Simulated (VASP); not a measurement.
# Li2S (Fm-3m) in VASP: relaxation of the atoms with PBE

Aim: the relaxation of the atoms of Li2S with PBE.

Program: VASP 6.6.1. These are calculated values, not measurements. Logs are shortened: lines on timing, memory, paths and dates and some standing lists are left out, and cuts for length are marked.

**1. The cell of the first run**

The structure is cubic, space group Fm-3m (No. 225). The conventional cell has a = 5.689 Å, b = 5.689 Å, c = 5.689 Å, α = 90.00°, β = 90.00°, γ = 90.00°. Within 3.3 Å of S (site symmetry m-3m) lie 8 Li at 2.46 Å. Li (site symmetry -43m) has 4 S at 2.46 Å and 6 Li at 2.84 Å within 3.3 Å.

**2. Relaxation of the atoms, PBE**

File INCAR:

```
  ALGO = Normal
  EDIFF = 1E-7
  EDIFFG = -0.015
  ENCUT = 650
  GGA = PE
  GGA_COMPAT = False
  IBRION = 2
  ISIF = 2
  ISMEAR = 0
  LASPH = True
  LCHARG = False
  LREAL = False
  LWAVE = False
  NELM = 120
  NELMIN = 4
  NSW = 100
  PREC = Accurate
  SIGMA = 0.01
```

File KPOINTS:

```
k-points
0
Gamma
  7 7 7
```

File POSCAR:

```
Li2S
1.0
    0.0000000000      2.8445000000      2.8445000000
    2.8445000000      0.0000000000      2.8445000000
    2.8445000000      2.8445000000      0.0000000000
S Li
1 2
Direct
    0.0000000000      0.0000000000      0.0000000000
    0.7500000000      0.7500000000      0.7500000000
    0.2500000000      0.2500000000      0.2500000000
```

Potentials or basis: VASP PAW PBE potentials, release 64 (S, Li_sv).

The run is started by

```
> cat potpaw_PBE.64/S/POTCAR potpaw_PBE.64/Li_sv/POTCAR > POTCAR
> mpirun -np 1 vasp_std > vasp.out
```

OUTCAR:

```text
EDIFF = 1E-7
   EDIFFG = -0.015
   ENCUT = 650
   GGA = PE
   IBRION = 2
   ISIF = 2
   ISMEAR = 0
   LASPH = True
   LREAL = False
   NELM = 120
   NELMIN = 4
   NSW = 100
   PREC = Accurate

 ion  position               nearest neighbor table
   1  0.000  0.000  0.000-   2 2.46   2 2.46   2 2.46   2 2.46   3 2.46   3 2.46   3 2.46   3 2.46

   2  0.750  0.750  0.750-   1 2.46   1 2.46   1 2.46   1 2.46
   3  0.250  0.250  0.250-   1 2.46   1 2.46   1 2.46   1 2.46

  LATTYP: Found a face centered cubic cell.
 ALAT       =     5.6890000000

  Lattice vectors:

 A1 = (   0.0000000000,   2.8445000000,   2.8445000000)
 A2 = (   2.8445000000,   0.0000000000,   2.8445000000)
 A3 = (   2.8445000000,   2.8445000000,   0.0000000000)

Analysis of symmetry for initial positions (statically):
=====================================================================
 Subroutine PRICEL returns:
 Original cell was already a primitive cell.

 Routine SETGRP: Setting up the symmetry group for a
 face centered cubic supercell.

 Subroutine GETGRP returns: Found 48 space group operations
 (whereof 48 operations were pure point group operations)
 out of a pool of 48 trial point group operations.

The static configuration has the point symmetry O_h .

Analysis of symmetry for dynamics (positions and initial velocities):
=====================================================================
 Subroutine PRICEL returns:
 Original cell was already a primitive cell.

 Routine SETGRP: Setting up the symmetry group for a
 face centered cubic supercell.

 Subroutine GETGRP returns: Found 48 space group operations
 (whereof 48 operations were pure point group operations)
 out of a pool of 48 trial point group operations.

The dynamic configuration has the point symmetry O_h .

 Subroutine INISYM returns: Found 48 space group operations
 (whereof 48 operations are pure point group operations),
 and found     1 'primitive' translations

----------------------------------------------------------------------------------------

                                     Primitive cell

  volume of cell :      46.0307

  direct lattice vectors                    reciprocal lattice vectors
     0.000000000  2.844500000  2.844500000    -0.175777817  0.175777817  0.175777817
     2.844500000  0.000000000  2.844500000     0.175777817 -0.175777817  0.175777817
     2.844500000  2.844500000  0.000000000     0.175777817  0.175777817 -0.175777817

  length of vectors
     4.022730478  4.022730478  4.022730478     0.304456110  0.304456110  0.304456110

  position of ions in fractional coordinates (direct lattice)
     0.000000000  0.000000000  0.000000000
     0.750000000  0.750000000  0.750000000
     0.250000000  0.250000000  0.250000000

  ion indices of the primitive-cell ions
   primitive index   ion index
                 1           1
                 2           2
                 3           3

----------------------------------------------------------------------------------------

 KPOINTS: k-points

Automatic generation of k-mesh.
 Grid dimensions read from file:
 generate k-points for:    7    7    7

 Generating k-lattice:

  Cartesian coordinates                     Fractional coordinates (reciprocal lattice)
    -0.025111117  0.025111117  0.025111117     0.142857143  0.000000000  0.000000000
     0.025111117 -0.025111117  0.025111117     0.000000000  0.142857143  0.000000000
     0.025111117  0.025111117 -0.025111117     0.000000000  0.000000000  0.142857143

  Length of vectors
     0.043493730  0.043493730  0.043493730

  Shift w.r.t. Gamma in fractional coordinates (k-lattice)
     0.000000000  0.000000000  0.000000000

 Subroutine IBZKPT returns following result:
 ===========================================

 Found     20 irreducible k-points:

 Following reciprocal coordinates:
            Coordinates               Weight
  0.000000  0.000000  0.000000      1.000000
  0.142857  0.000000  0.000000      8.000000
  0.285714  0.000000  0.000000      8.000000
  0.428571  0.000000  0.000000      8.000000
  0.142857  0.142857  0.000000      6.000000
  0.285714  0.142857  0.000000     24.000000
[... 12 lines left out ...]
 -0.428571  0.428571  0.142857     24.000000
 -0.285714  0.428571  0.142857     24.000000
   k-points           NKPTS =     20   k-points in BZ     NKDIM =     20   number of bands    NBANDS=     10
   number of dos      NEDOS =    301   number of ions     NIONS =      3
   total plane-waves  NPLWV =  46656
   dimension x,y,z NGX =    36 NGY =   36 NGZ =   36
   dimension x,y,z NGXF=    72 NGYF=   72 NGZF=   72
   ions per type =               1   2
   NGX,Y,Z   is equivalent  to a cutoff of  14.88, 14.88, 14.88 a.u.
   NGXF,Y,Z  is equivalent  to a cutoff of  29.76, 29.76, 29.76 a.u.
 SYSTEM =  unknown system
   PREC   = accura    normal or accurate (medium, high low for compatibility)
   ISTART =      0    job   : 0-new  1-cont  2-samecut
   ICHARG =      2    charge: 1-file 2-atom 10-const
   ISPIN  =      1    spin polarized calculation?
   LNONCOLLINEAR =      F non collinear calculations
   LSORBIT =      F    spin-orbit coupling
   LASPH  =      T    aspherical Exc in radial PAW
   ENCUT  =  650.0 eV  47.77 Ry    6.91 a.u.   8.36  8.36  8.36*2*pi/ulx,y,z
   NELM   =    120;   NELMIN=  4; NELMDL= -5     # of ELM steps
   EDIFF  = 0.1E-06   stopping-criterion for ELM
   LREAL  =      F    real-space projection
   EDIFFG = -.1E-01   stopping-criterion for IOM
   NSW    =    100    number of steps for IOM
   IBRION =      2    ionic relax: 0-MD 1-quasi-New 2-CG
   NFREE  =      1    steps in history (QN), initial steepest desc. (CG)
   ISIF   =      2    stress and relaxation
   ISYM   =      2    0-nonsym 1-usesym 2-fastsym
   POTIM  = 0.5000    time-step for ionic-motion
   TEBEG  =    0.0;   TEEND  =   0.0 temperature during run
   PSTRESS=    0.0 pullay stress
   NELECT =      12.0000    total number of electrons
   NUPDOWN=      -1.0000    fix difference up-down
   EMIN   =  10.00;   EMAX   =-10.00  energy-range for DOS
   EFERMI =   0.00;   METHOD = LEGACY
   ISMEAR =     0;   SIGMA  =   0.01  broadening in eV -4-tet -1-fermi 0-gaus
   EFERMI_NEDOS =   21; number of points for ismear=-14 and -15
   IALGO  =     38    algorithm
   IMIX   =      4    mixing-type and parameters
     AMIX     =   0.40;   BMIX     =  1.00
     AMIX_MAG =   1.60;   BMIX_MAG =  1.00
  volume/ion in A,a.u.               =      15.34       103.54
  Fermi-wavevector in a.u.,A,eV,Ry     =   1.045810  1.976294 14.880934  1.093718
  Thomas-Fermi vector in A             =   2.180621
   LORBIT       =      0    0 simple, 1 ext, 2 COOP (PROOUT), +10 PAW based schemes
   GGA     = PE    functional components
   LHFCALC =     F    Hartree Fock is set to
   AEXX    =    0.0000 exact exchange contribution
   IVDW    =     0    specifies the selected vdW correction
   LEPSILON=     F    determine dielectric tensor
   LRPA    =     F    only Hartree local field effects (RPA)
 conjugate gradient relaxation of ions
 non-spin polarized calculation
 Gauss-broadening in eV      SIGMA  =   0.01
  energy-cutoff  :      650.00
  volume of cell :       46.03
 maximum number of plane-waves:      1759
 NGX is ok and might be reduce to    36
   NGX = 17   NGY = 17   NGZ = 17

 number of electron      11.9999998 magnetization

 Free energy of the ion-electron system (eV)
  ---------------------------------------------------
  ext. energy  EPLUGINS =         0.00000000
  ---------------------------------------------------
  free energy    TOTEN  =       -11.99499909 eV

  energy without entropy =      -11.99499909  energy(sigma->0) =      -11.99499909

 E-fermi :   1.6675     XC(G=0):  -8.5256

 val. band max:        1.4927056137   @ k =   0.0000   0.0000   0.0000
 cond. band min:       5.0269015237   @ k =   0.4286   0.4286   0.0000
 fundamental gap:      3.5341959100
 Fermi energy:         1.6675435092

 k-point     1 :       0.0000    0.0000    0.0000
  band No.  band energies     occupation
      1     -42.6728      2.00000
      2     -42.6297      2.00000
      3      -9.5431      2.00000
      4       1.4927      2.00000
      5       1.4927      2.00000
      6       1.4927      2.00000
      7       5.7908      0.00000
      8       7.7246      0.00000
      9       7.7246      0.00000
     10       7.7246      0.00000

 k-point     2 :       0.1429    0.0000    0.0000
  band No.  band energies     occupation
      1     -42.6706      2.00000
      2     -42.6316      2.00000
      3      -9.4696      2.00000
      4       0.7451      2.00000
      5       1.3801      2.00000
      6       1.3801      2.00000
      7       6.3196      0.00000
      8       8.0204      0.00000
      9       8.0204      0.00000
     10       8.1821      0.00000

 k-point     3 :       0.2857    0.0000    0.0000
  band No.  band energies     occupation
      1     -42.6641      2.00000
      2     -42.6373      2.00000
      3      -9.2908      2.00000
      4      -0.4906      2.00000
      5       1.1580      2.00000
      6       1.1580      2.00000
      7       7.0579      0.00000
      8       8.2955      0.00000
      9       8.2955      0.00000
     10       9.1753      0.00000
[... 196 lines left out ...]
 k-point    19 :      -0.4286    0.4286    0.1429
  band No.  band energies     occupation
      1     -42.6552      2.00000
      2     -42.6450      2.00000
      3      -8.9978      2.00000
      4      -0.6275      2.00000
      5      -0.0479      2.00000
      6       0.0393      2.00000
      7       6.0022      0.00000
      8       9.1826      0.00000
      9       9.9009      0.00000
     10      12.1417      0.00000

 k-point    20 :      -0.2857    0.4286    0.1429
  band No.  band energies     occupation
      1     -42.6510      2.00000
      2     -42.6492      2.00000
      3      -8.9799      2.00000
      4      -0.5929      2.00000
      5      -0.3812      2.00000
      6       0.1361      2.00000
      7       6.7911      0.00000
      8       8.9851      0.00000
      9      10.3241      0.00000
     10      10.8453      0.00000

------------------------ aborting loop because EDIFF is reached ----------------------------------------

  FORCE on cell =-STRESS in cart. coord.  units (eV):
  Direction    XX          YY          ZZ          XY          YZ          ZX
  --------------------------------------------------------------------------------------
  -------------------------------------------------------------------------------------
  Total        0.0583717      0.0583717      0.0583717      0.0000000     -0.0000000     -0.0000000
  in kB        2.0317259      2.0317259      2.0317259      0.0000000     -0.0000000     -0.0000000
  external PRESSURE =       2.0317259 kB  Pullay stress =       0.0000000 kB

 VOLUME and BASIS-vectors are now :
 -----------------------------------------------------------------------------
  energy-cutoff  :      650.00
  volume of cell :       46.03
      direct lattice vectors                 reciprocal lattice vectors
     0.000000000  2.844500000  2.844500000    -0.175777817  0.175777817  0.175777817
     2.844500000  0.000000000  2.844500000     0.175777817 -0.175777817  0.175777817
     2.844500000  2.844500000  0.000000000     0.175777817  0.175777817 -0.175777817

 POSITION                                       TOTAL-FORCE (eV/Angst)
 -----------------------------------------------------------------------------------
      0.00000      0.00000      0.00000        -0.000000      0.000000     -0.000000
      4.26675      4.26675      4.26675         0.000000      0.000000      0.000000
      1.42225      1.42225      1.42225        -0.000000     -0.000000     -0.000000
 -----------------------------------------------------------------------------------
    total drift:                                0.000000      0.000000      0.000000

  FREE ENERGIE OF THE ION-ELECTRON SYSTEM (eV)
  ---------------------------------------------------
  free  energy   TOTEN  =       -11.9949990868 eV

  energy  without entropy=      -11.9949990868  energy(sigma->0) =      -11.99499909

 reached required accuracy - stopping structural energy minimisation
```

Run time: 20 s. Hardware: 1 thread of Intel Xeon 6975P-C (Granite Rapids), shared host; peak memory 0.19 GiB.

Results:

```yaml
Free_energy: -11.9950 eV
Pressure_after_relaxing: 0.2 GPa
Band_gap_on_the_k_mesh: 3.53 eV (least direct gap 4.30 eV)
```

Final structure:
```cif
data_structure
_symmetry_space_group_name_H-M 'P 1'
_symmetry_Int_Tables_number 1
_cell_length_a 4.0227
_cell_length_b 4.0227
_cell_length_c 4.0227
_cell_angle_alpha 60.000
_cell_angle_beta 60.000
_cell_angle_gamma 60.000
_cell_volume 46.03
loop_
_atom_site_label
_atom_site_type_symbol
_atom_site_fract_x
_atom_site_fract_y
_atom_site_fract_z
_atom_site_occupancy
S1 S 0.00000 0.00000 0.00000 1
Li1 Li 0.75000 0.75000 0.75000 1
Li2 Li 0.25000 0.25000 0.25000 1
```

Caveat: the relaxation stopped at its first step, so nothing moved; an odd mesh through Γ misses points on the zone boundary, where band edges can lie.
